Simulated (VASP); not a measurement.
# AgI: band edges, masses and strain, part 6 of 6

Wanted: where the band edges of AgI lie, how heavy the carriers are and how strain moves the gap. The start is a computed cell from the Materials Project.

VASP 6.6.1, plane waves and PAW; the level of theory is named at each step.

So far, least gap on mesh and path (eV): step 3 (bands on a dense mesh) 0.539; step 8 (bands on the mesh of the strain series) 0.539; step 10 (bands of the strained cell, strain hydrostatic -0.5 %) 0.501; step 12 (bands of the strained cell, strain hydrostatic 0.5 %) 0.576; step 14 (bands of the strained cell, strain along x -0.5 %) 0.503.

## Step 16: Bands of the strained cell, strain along x 0.5 %

Level of this step: LDA; plane waves and PAW (Ag, I) (VASP).

File INCAR:

```
SYSTEM = AgI
PREC = Accurate
ENCUT = 400
EDIFF = 1E-06
NELM = 100
ISMEAR = 0
SIGMA = 0.02
LREAL = .FALSE.
ALGO = Normal
GGA = CA
NBANDS = 21
LASPH = .TRUE.
LORBIT = 11
LWAVE = .FALSE.
LCHARG = .FALSE.
KPAR = 4
ISIF = 2
```

File POSCAR:

```
AgI
1.0
    0.0000000000      3.0845000000      3.0845000000
    3.0999225000      0.0000000000      3.0845000000
    3.0999225000      3.0845000000      0.0000000000
Ag I
1 1
Direct
    0.0000000000      0.0000000000      0.0000000000
    0.5000000000      0.5000000000      0.5000000000
```

File KPOINTS:

```
Automatic mesh
0
Gamma
8 8 8
0 0 0
```

File KPOINTS_OPT:

```
Line mode
16
Line-mode
Reciprocal
  0.00000000   0.00000000   0.00000000 GAMMA
  0.50000000   0.00000000   0.50000000 X

  0.50000000   0.00000000   0.50000000 X
  0.25248137  -0.24751863   0.50000000 Y

  0.25248137  -0.24751863   0.50000000 Y
  0.00000000  -0.37375931   0.37375931 S

  0.00000000  -0.37375931   0.37375931 S
  0.00000000   0.00000000   0.00000000 GAMMA

  0.00000000   0.00000000   0.00000000 GAMMA
  0.00000000   0.50000000   0.50000000 Z

  0.00000000   0.50000000   0.50000000 Z
  0.00000000   0.37375931   0.62624069 S1

  0.00000000   0.37375931   0.62624069 S1
  0.00000000   0.00000000   0.50000000 N

  0.00000000   0.00000000   0.50000000 N
  0.50000000   0.25000000   0.75000000 P

  0.50000000   0.25000000   0.75000000 P
  0.25248137   0.50000000   0.75248137 Y1

  0.25248137   0.50000000   0.75248137 Y1
  0.00000000   0.50000000   0.50000000 Z

  0.50000000   0.00000000   0.50000000 X
  0.50000000   0.25000000   0.75000000 P
```

Potentials, in the order of the species: Ag and I (LDA family, release 64).

Launch:

```console
$ mpirun -np 4 vasp_std
```

The program printed:

```text
[... set-up lines as in an earlier step ...]
 entering main loop
       N       E                     dE             d eps       ncg     rms          rms(c)
DAV:   1     0.799729958135E+02    0.79973E+02   -0.64674E+03  2574   0.587E+02
DAV:   2    -0.289800141742E+01   -0.82871E+02   -0.76395E+02  2854   0.152E+02
DAV:   3    -0.596451953090E+01   -0.30665E+01   -0.30493E+01  3041   0.289E+01
DAV:   4    -0.600240307380E+01   -0.37884E-01   -0.37878E-01  3072   0.328E+00
[...]
DAV:   9    -0.590294941310E+01    0.52633E-04   -0.82727E-05  3409   0.103E-01    0.406E-02
DAV:  10    -0.590295090985E+01   -0.14968E-05   -0.11439E-05  2823   0.265E-02    0.108E-02
DAV:  11    -0.590295127641E+01   -0.36656E-06   -0.14918E-06  2880   0.689E-03
   1 F= -.59029513E+01 E0= -.59029513E+01  d E =-.396172E-15
 Start KPOINTS_OPT (optional k-point list driver)
k-point batch [1-59\176]
       N       E                     dE             ncg
DAV:   1     0.532819350967E+04   -0.20536E+05     2574
DAV:   2     0.562167555474E+03   -0.47660E+04     2858
DAV:   3     0.396998110504E+03   -0.16517E+03     3033
DAV:   4     0.394853452281E+03   -0.21447E+01     3124
DAV:   5     0.394816339533E+03   -0.37113E-01     3211
DAV:   6     0.394815209615E+03   -0.11299E-02     2998
DAV:   7     0.394815173139E+03   -0.36476E-04     2986
DAV:   8     0.394815172047E+03   -0.10922E-05     2133
DAV:   9     0.394815171924E+03   -0.12241E-06     2009
[...]
k-point batch [119-176\176]
       N       E                     dE             ncg
DAV:   1     0.549184334857E+04   -0.25790E+05     2524
DAV:   2     0.859151097573E+03   -0.46327E+04     2762
DAV:   3     0.702379203432E+03   -0.15677E+03     3050
DAV:   4     0.700239076068E+03   -0.21401E+01     2989
DAV:   5     0.700197543702E+03   -0.41532E-01     3138
DAV:   6     0.700196227146E+03   -0.13166E-02     2900
DAV:   7     0.700196183815E+03   -0.43331E-04     3051
DAV:   8     0.700196182477E+03   -0.13385E-05     2151
DAV:   9     0.700196182351E+03   -0.12602E-06     1983
```

Elapsed: 14 s, on 4 MPI ranks of Intel Xeon 6975P-C (Granite Rapids), shared host; peak memory 0.77 GiB; 52 s of CPU time.

Parts of OUTCAR (step 16):

```text
  Total       -2.0094356     -1.9991915     -1.9991915     -0.0000000      0.0000000     -0.0000000
  in kB      -54.5800960    -54.3018470    -54.3018470     -0.0000000      0.0000000     -0.0000000
  external PRESSURE =     -54.3945967 kB  Pullay stress =       0.0000000 kB

 POSITION                                       TOTAL-FORCE (eV/Angst)
 -----------------------------------------------------------------------------------
      0.00000      0.00000      0.00000         0.000000      0.000000      0.000000
      3.09992      3.08450      3.08450         0.000000     -0.000000     -0.000000
 -----------------------------------------------------------------------------------
    total drift:                                0.000000      0.000000      0.000000

  FREE ENERGIE OF THE ION-ELECTRON SYSTEM (eV)
  ---------------------------------------------------
  free  energy   TOTEN  =        -5.9029512764 eV

  energy  without entropy=       -5.9029512764  energy(sigma->0) =       -5.90295128

[... 2 parts as in an earlier step ...]

[... 1 further part left out ...]
[key lines of the parts left out:]
E-fermi :   4.3714
```

The run ends at a pressure of -5.44 GPa.

## Step 17: Deformation of the gap

This step: gap under strain, LDA; plane waves and PAW (VASP 6.6.1).

The slopes are differences of the gaps above.

This step runs nothing: it gathers the runs above.

Linear strain along the axis, or along all three; slopes differ where strain splits an edge or moves it to another point. Gap under strain:

```tsv
strain	gap at -0.5 % (eV)	gap unstrained (eV)	gap at +0.5 % (eV)	slope under compression (eV per unit strain)	slope under tension (eV per unit strain)
hydrostatic	0.5011	0.5389	0.5758	7.56	7.38
along x	0.5034	0.5389	0.5329	7.1	-1.2
```

## Step 18: Orbitals for bands with HSE06

This step: PBE; plane waves and PAW (Ag, I) (VASP 6.6.1).

The hybrid starts from PBE orbitals, which saves many expensive cycles.

File INCAR:

```
SYSTEM = AgI
PREC = Accurate
ENCUT = 400
EDIFF = 1E-05
NELM = 100
ISMEAR = 0
SIGMA = 0.02
LREAL = .FALSE.
ALGO = Normal
GGA = PE
NBANDS = 15
LASPH = .TRUE.
LORBIT = 11
LWAVE = .TRUE.
LCHARG = .FALSE.
KPAR = 4
```

File POSCAR:

```
AgI
1.0
    0.0000000000      3.0845000000      3.0845000000
    3.0845000000      0.0000000000      3.0845000000
    3.0845000000      3.0845000000      0.0000000000
Ag I
1 1
Direct
    0.0000000000      0.0000000000      0.0000000000
    0.5000000000      0.5000000000      0.5000000000
```

File KPOINTS:

```
Automatic mesh
0
Gamma
4 4 4
0 0 0
```

Launch:

```console
$ mpirun -np 4 vasp_std
```

The program printed:

```text
[banner, memory and clock lines left out]
running    4 mpi-ranks, on    1 nodes
 distrk:  each k-point on    1 cores,    4 groups
 distr:  one band on    1 cores,    1 groups

 POSCAR found type information on POSCAR AgI
 POSCAR found :  2 types and       2 ions
|                                                                             |
|               ----> ADVICE to this user running VASP <----                  |
|                                                                             |
|     You enforced a specific xc type in the INCAR file but a different       |
|     [... a line on the potential file left out ...]
|     I HOPE YOU KNOW WHAT YOU ARE DOING!                                     |
|                                                                             |

 LDA part: xc-table for (Slater+PW92), standard interpolation
 POSCAR, INCAR and KPOINTS ok, starting setup
 FFT: planning ... GRIDC
 FFT: planning ... GRID_SOFT
 FFT: planning ... GRID
 WAVECAR not read
 entering main loop
       N       E                     dE             d eps       ncg     rms          rms(c)
DAV:   1     0.773496341743E+02    0.77350E+02   -0.66823E+03   240   0.827E+02
DAV:   2    -0.184157396324E+01   -0.79191E+02   -0.73758E+02   275   0.181E+02
DAV:   3    -0.457270307881E+01   -0.27311E+01   -0.27237E+01   296   0.353E+01
DAV:   4    -0.460918545521E+01   -0.36482E-01   -0.36480E-01   352   0.406E+00
DAV:   5    -0.460933250944E+01   -0.14705E-03   -0.14705E-03   310   0.197E-01    0.518E+00
DAV:   6    -0.455348582428E+01    0.55847E-01   -0.82031E-02   275   0.425E+00    0.366E+00
DAV:   7    -0.454802586743E+01    0.54600E-02   -0.42367E-02   254   0.146E+00    0.882E-01
DAV:   8    -0.454810772818E+01   -0.81861E-04   -0.33022E-03   282   0.535E-01    0.297E-01
DAV:   9    -0.454809582157E+01    0.11907E-04   -0.59918E-04   283   0.184E-01    0.670E-02
DAV:  10    -0.454809732799E+01   -0.15064E-05   -0.15575E-05   262   0.546E-02
   1 F= -.45480973E+01 E0= -.45480973E+01  d E =-.346002E-12
 writing wavefunctions
```

Elapsed: 2 s, on 4 MPI ranks; peak memory 0.56 GiB.

From OUTCAR (step 18):

```text
   k-points           NKPTS =      8   k-points in BZ     NKDIM =      8   number of bands    NBANDS=     15

   NELECT =      18.0000    total number of electrons

 E-fermi :   4.7075

 k-point     1 :       0.0000    0.0000    0.0000
  band No.  band energies     occupation
    ...
      5       1.5348      2.00000
      6       1.5348      2.00000
      7       3.3572      2.00000
      8       3.3572      2.00000
      9       3.3572      2.00000
     10       5.5992      0.00000
     11      12.7825      0.00000
     12      12.7825      0.00000
     13      12.7825      0.00000
     14      13.9627      0.00000
    ...

  Total       -0.0349987     -0.0349987     -0.0349987      0.0000000      0.0000000      0.0000000
  in kB       -0.9553834     -0.9553834     -0.9553834      0.0000000      0.0000000      0.0000000
  external PRESSURE =      -0.9553834 kB  Pullay stress =       0.0000000 kB

  FREE ENERGIE OF THE ION-ELECTRON SYSTEM (eV)
  ---------------------------------------------------
  free  energy   TOTEN  =        -4.5480973280 eV

  energy  without entropy=       -4.5480973280  energy(sigma->0) =       -4.54809733

[... 7 parts as in an earlier step ...]

[... 10 further parts left out ...]
```

The PAW data sets were made with LDA, a small mismatch for this functional.

A gap read on the k-mesh alone can miss the band edges.

This step gave:

| Quantity | Value |
| --- | --- |
| SCF cycles | 10 |
| bands | 15 |
| irreducible k-points | 8 |
| symmetry operations | 48 |
| free energy (TOTEN) | -4.548 eV |
| Fermi energy | 4.707 eV |
| pressure | -0.09554 GPa |
| valence top at k | 0.5, 0, 0 |
| gap on the k-mesh | 0.7406 eV |
| least direct gap on the k-mesh | 2.242 eV |

At this level the gap is 0.74 eV on the k-mesh of the self-consistent run, which can miss the band edges.

## Step 19: Bands with HSE06

This step: HSE06; plane waves and PAW (Ag, I) (VASP 6.6.1).

A quarter of screened exact exchange corrects much of the semilocal gap error; its cost forces a coarser mesh.

File INCAR:

```
SYSTEM = AgI
PREC = Accurate
ENCUT = 400
EDIFF = 1E-06
NELM = 100
ISMEAR = 0
SIGMA = 0.02
LREAL = .FALSE.
ALGO = Normal
LHFCALC = .TRUE.
AEXX = 0.25
GGA = PE
HFSCREEN = 0.2
LASPH = .TRUE.
NBANDS = 15
PRECFOCK = Fast
LORBIT = 11
LWAVE = .FALSE.
LCHARG = .FALSE.
KPAR = 4
ISIF = 2
```

POSCAR is that of step 18.

KPOINTS is that of step 18.

File KPOINTS_OPT:

```
Line mode
8
Line-mode
Reciprocal
  0.00000000   0.00000000   0.00000000 GAMMA
  0.50000000   0.00000000   0.50000000 X

  0.50000000   0.00000000   0.50000000 X
  0.50000000   0.25000000   0.75000000 W

  0.50000000   0.25000000   0.75000000 W
  0.37500000   0.37500000   0.75000000 K

  0.37500000   0.37500000   0.75000000 K
  0.00000000   0.00000000   0.00000000 GAMMA

  0.00000000   0.00000000   0.00000000 GAMMA
  0.50000000   0.50000000   0.50000000 L

  0.50000000   0.50000000   0.50000000 L
  0.62500000   0.25000000   0.62500000 U

  0.62500000   0.25000000   0.62500000 U
  0.50000000   0.25000000   0.75000000 W

  0.50000000   0.25000000   0.75000000 W
  0.50000000   0.50000000   0.50000000 L

  0.50000000   0.50000000   0.50000000 L
  0.37500000   0.37500000   0.75000000 K

  0.62500000   0.25000000   0.62500000 U
  0.50000000   0.00000000   0.50000000 X
```

The run starts from files that an earlier step left in the folder.

Launch:

```console
$ mpirun -np 4 vasp_std
```

The program printed:

```text
[banner, memory and clock lines left out]
running    4 mpi-ranks, on    1 nodes
 distrk:  each k-point on    1 cores,    4 groups
 distr:  one band on    1 cores,    1 groups

 POSCAR found type information on POSCAR AgI
 POSCAR found :  2 types and       2 ions
 [... a notice as in an earlier step ...]

 LDA part: xc-table for (Slater+PW92), standard interpolation
 found WAVECAR, reading the header
 POSCAR, INCAR and KPOINTS ok, starting setup
 FFT: planning ... GRIDC
 FFT: planning ... GRID_SOFT
 FFT: planning ... GRID
 reading WAVECAR
 the WAVECAR file was read successfully
 initial charge from wavefunction
 entering main loop
       N       E                     dE             d eps       ncg     rms          rms(c)
DAV:   1    -0.556862459689E+01   -0.55686E+01   -0.54976E-01   240   0.828E+00    0.333E+00
DAV:   2    -0.556966380899E+01   -0.10392E-02   -0.85371E-02   254   0.331E+00    0.272E+00
DAV:   3    -0.556899001720E+01    0.67379E-03   -0.86231E-03   289   0.106E+00    0.166E+00
DAV:   4    -0.556892458885E+01    0.65428E-04   -0.49739E-04   275   0.179E-01    0.916E-01
DAV:   5    -0.556884842401E+01    0.76165E-04   -0.42972E-05   300   0.740E-02    0.533E-01
DAV:   6    -0.556882989232E+01    0.18532E-04   -0.21821E-05   283   0.394E-02    0.312E-01
DAV:   7    -0.556882553444E+01    0.43579E-05   -0.46510E-06   268   0.170E-02    0.186E-01
DAV:   8    -0.556882451130E+01    0.10231E-05   -0.11750E-06   240   0.872E-03    0.110E-01
DAV:   9    -0.556882418086E+01    0.33044E-06   -0.45784E-07   148   0.580E-03
   1 F= -.55688242E+01 E0= -.55688242E+01  d E =-.436128E-26
 Start KPOINTS_OPT (optional k-point list driver)
k-point batch [1-8\80]
       N       E                     dE             ncg
DAV:   1     0.806100852230E+03   -0.15877E+04      240
DAV:   2    -0.113241013887E+02   -0.81742E+03      268
DAV:   3    -0.530964181337E+02   -0.41772E+02      296
DAV:   4    -0.537887187911E+02   -0.69230E+00      353
DAV:   5    -0.537930106970E+02   -0.42919E-02      303
DAV:   6    -0.537930302607E+02   -0.19564E-04      344
DAV:   7    -0.537930304068E+02   -0.14615E-06      218
[...]
k-point batch [73-80\80]
       N       E                     dE             ncg
DAV:   1     0.720154241106E+03   -0.32162E+04      248
DAV:   2    -0.469855507269E+02   -0.76714E+03      282
DAV:   3    -0.791201018698E+02   -0.32135E+02      282
DAV:   4    -0.796058855041E+02   -0.48578E+00      367
DAV:   5    -0.796092222152E+02   -0.33367E-02      303
DAV:   6    -0.796092384635E+02   -0.16248E-04      329
DAV:   7    -0.796092386167E+02   -0.15328E-06      219
```

Elapsed: 1.7 min, on 4 MPI ranks; peak memory 1 GiB.

From OUTCAR (step 19):

```text
   k-points           NKPTS =      8   k-points in BZ     NKDIM =     64   number of bands    NBANDS=     15

   NELECT =      18.0000    total number of electrons

  exchange ACFDT corr.  =         0.00000000  see jH, gK, PRB 81, 115126

 E-fermi :   3.9920

 k-point     1 :       0.0000    0.0000    0.0000
  band No.  band energies     occupation
    ...
      5       0.0869      2.00000
      6       0.0869      2.00000
      7       2.6682      2.00000
      8       2.6682      2.00000
      9       2.6682      2.00000
     10       6.0196      0.00000
     11      13.1827      0.00000
     12      13.1827      0.00000
     13      13.1827      0.00000
     14      14.3578      0.00000
    ...

  Total       -0.1173604     -0.1173604     -0.1173604     -0.0000000      0.0000000     -0.0000000
  in kB       -3.2036704     -3.2036704     -3.2036704     -0.0000000      0.0000000     -0.0000000
  external PRESSURE =      -3.2036704 kB  Pullay stress =       0.0000000 kB

 POSITION                                       TOTAL-FORCE (eV/Angst)
 -----------------------------------------------------------------------------------
      0.00000      0.00000      0.00000        -0.000000      0.000000     -0.000000
      3.08450      3.08450      3.08450         0.000000     -0.000000      0.000000
 -----------------------------------------------------------------------------------
    total drift:                                0.000000      0.000001      0.000002

  FREE ENERGIE OF THE ION-ELECTRON SYSTEM (eV)
  ---------------------------------------------------
  free  energy   TOTEN  =        -5.5688241809 eV

  energy  without entropy=       -5.5688241809  energy(sigma->0) =       -5.56882418

[... 7 parts as in an earlier step ...]

[... 9 further parts left out ...]
```

The k-mesh is coarse for exact exchange; levels may shift by about 0.1 eV on a finer one.

This step gave:

* SCF cycles: 9
* free energy (TOTEN): -5.569 eV
* Fermi energy: 3.992 eV
* pressure: -0.3204 GPa
* least gap on mesh and path: 1.921 eV
* least direct gap on mesh and path: 3.351 eV
* valence top at k: 0.5, 0.5, 0.5

Electronic bands along the path, in eV, zero at the valence-band top; v1 is the highest filled band, c1 the lowest empty one:

```tsv
point	v4	v3	v2	v1	c1	c2	c3	c4
Γ	-3.76	-1.18	-1.18	-1.18	2.17	9.34	9.34	9.34
0.57 of the way	-3.71	-2.03	-1.73	-1.73	3.60	7.19	7.75	9.71
X	-3.50	-3.33	-2.30	-2.30	1.92	6.64	10.60	11.38
0.43 of the way	-3.40	-3.29	-2.39	-2.09	2.62	6.93	9.71	9.91
W	-3.43	-2.78	-2.78	-1.92	4.27	7.26	8.16	8.16
0.43 of the way	-3.49	-2.92	-2.63	-1.69	3.88	7.30	8.16	8.77
K	-3.53	-2.98	-2.61	-1.29	3.31	7.19	9.23	9.23
0.57 of the way	-3.65	-2.42	-1.54	-0.23	4.63	7.00	7.66	7.77
Γ	-3.76	-1.18	-1.18	-1.18	2.17	9.34	9.34	9.34
0.43 of the way	-3.69	-2.54	-0.68	-0.68	3.91	7.55	8.25	8.25
L	-3.57	-3.05	0.00	0.00	4.48	6.61	6.61	7.44
0.57 of the way	-3.56	-3.03	-1.49	-0.59	4.43	6.35	7.77	8.73
U	-3.53	-2.98	-2.61	-1.29	3.31	7.19	9.23	9.23
0.43 of the way	-3.52	-2.95	-2.62	-1.55	3.67	7.26	8.44	8.96
W	-3.43	-2.78	-2.78	-1.92	4.27	7.26	8.16	8.16
0.57 of the way	-3.56	-3.04	-1.16	-0.54	5.03	5.59	7.62	8.68
L	-3.57	-3.05	0.00	0.00	4.48	6.61	6.61	7.44
0.57 of the way	-3.56	-3.03	-1.49	-0.59	4.43	6.35	7.77	8.73
K	-3.53	-2.98	-2.61	-1.29	3.31	7.19	9.23	9.23
jump to U	-3.53	-2.98	-2.61	-1.29	3.31	7.19	9.23	9.23
0.57 of the way	-3.42	-3.37	-2.42	-2.05	2.26	6.78	10.25	10.76
X	-3.50	-3.33	-2.30	-2.30	1.92	6.64	10.60	11.38
```

Of the projections kept (Ag, I), the largest for each band there; the rest of the weight can lie on other orbitals:

```tsv
point	v4	v3	v2	v1	c1	c2	c3	c4
Γ	Ag 1.00	I 0.97	I 0.97	I 0.97	Ag 0.65	I 0.65	I 0.65	I 0.65
X	Ag 1.00	Ag 0.97	I 0.92	I 0.92	Ag 0.87	Ag 0.53	I 0.79	Ag 0.60
W	Ag 0.97	Ag 0.54	Ag 0.54	Ag 0.61	Ag 0.62	Ag 0.68	I 0.78	I 0.78
K	Ag 1.00	Ag 0.70	Ag 0.68	I 0.63	Ag 0.75	I 0.65	Ag 0.55	I 0.83
Γ	Ag 1.00	I 0.97	I 0.97	I 0.97	Ag 0.65	I 0.65	I 0.65	I 0.65
L	Ag 1.00	Ag 0.89	I 0.64	I 0.64	I 0.52	Ag 0.64	Ag 0.64	Ag 0.65
```

At this level the gap is 1.92 eV.

## Step 20: Outcome

| Item | Value |
| --- | --- |
| gap, LDA | 0.539 eV |
| gap with spin-orbit coupling | 0.288 eV |
| gap, HSE06 without spin-orbit coupling | 1.92 eV |
| electron masses, over edge bands and x, y, z, with spin-orbit coupling | 0.22 to 0.42 electron masses |
| hole masses, over edge bands and x, y, z, with spin-orbit coupling | 0.38 to 0.38 electron masses |
| mean electronic dielectric constant | 7.81 |

**Reading.** In this Fm-3m structure, which need not be the stable phase, the LDA gap is 0.54 eV and indirect; the smallest direct gap is 2.02 eV. Spin-orbit coupling changes the gap by -0.25 eV. HSE06, on a coarser mesh, gives 1.92 eV, 1.38 eV more. The two step lengths give masses within 2 % of each other, so the edges are near parabolic along x, y and z; other directions were not tested. The strain series leaves spin-orbit coupling out, which changes how the degenerate top splits under uniaxial strain, so those slopes would differ with it. Stretching all axes by 0.5 % moves the gap by +37 meV. Where a small direct gap sets a mass, a semilocal functional that makes the gap too small makes the mass too light; phonons, excitons and temperature are left out.

[Lines on the potential files, build, host, timing and source positions are cut from VASP's logs without a mark.]

[Logs are printed without paths, hosts, clocks, repeated set-up lines and the standing remarks that a program may print on its own settings, such as how far it seeks lower states.]

[Hosts, paths, dates, database ids (printed as entryN), source tags and the programs' standing remarks are cut or masked in the printed files.]

[In band tables of VASP the shares of atoms and orbitals are scaled to a sum of 1 inside the atoms' spheres.]
